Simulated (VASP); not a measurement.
# AsP: single point with r2SCAN

The system is AsP.

```xyz
2
Lattice="1.8426 1.0638 3.3263 -1.8426 1.0638 3.3263 0.0000 -2.1277 3.3263" Properties=species:S:1:pos:R:3 pbc="T T T"
P     0.0000    0.0000    7.7089
As    0.0000    0.0000    2.2700
```

The cell comes from a database or a generator and needn't be the stable form of this composition.

- Program: VASP 6.6.1
- Task: single point
- Functional: r2SCAN
- Potentials or basis: VASP PAW PBE potentials, release 64 (P, As)
- Cutoff: 520 eV
- k mesh: 6 × 6 × 6
- Occupations: gaussian, width 0.1 eV
- Spin: no spin polarisation

```yaml
Pressure: -2.0 GPa
Largest_force: 0.390 eV/Å
Band_gap_on_the_k_mesh: none (metal or under the smearing width)
```

Forces on the atoms (eV/Å):
```
P    0.000  0.000  0.390
As   0.000  0.000 -0.390
```

Stress tensor (GPa, compression positive):
```
-2.57  0.00  0.00
 0.00 -2.57  0.00
 0.00  0.00 -0.75
```

Levels at points of the mesh, in eV from the Fermi level:
```tsv
k point	band 1	band 2	band 3	band 4	band 5	band 6	band 7	band 8	band 9	band 10
(0.00, 0.00, 0.00)	-16.17	-5.20	-2.91	-2.75	-2.75	1.59	2.82	2.82	6.52	6.52
(0.50, 0.00, 0.00)	-13.13	-11.84	-3.48	-3.13	-0.61	-0.29	0.29	0.84	9.49	9.94
(0.50, 0.50, 0.00)	-13.02	-10.09	-6.71	-5.00	-4.92	1.17	5.69	7.12	7.74	10.12
(0.50, 0.50, 0.50)	-14.50	-10.73	-2.50	-2.50	-0.50	0.15	0.15	1.78	8.92	10.19
```

It took 46 s on 1 thread of Intel(R) Xeon(R) Platinum 8488C (Sapphire Rapids), on a shared host, peak memory 0.17 GiB.

Caveat: the PAW data sets were made with another functional, which shifts forces and pressure a little.
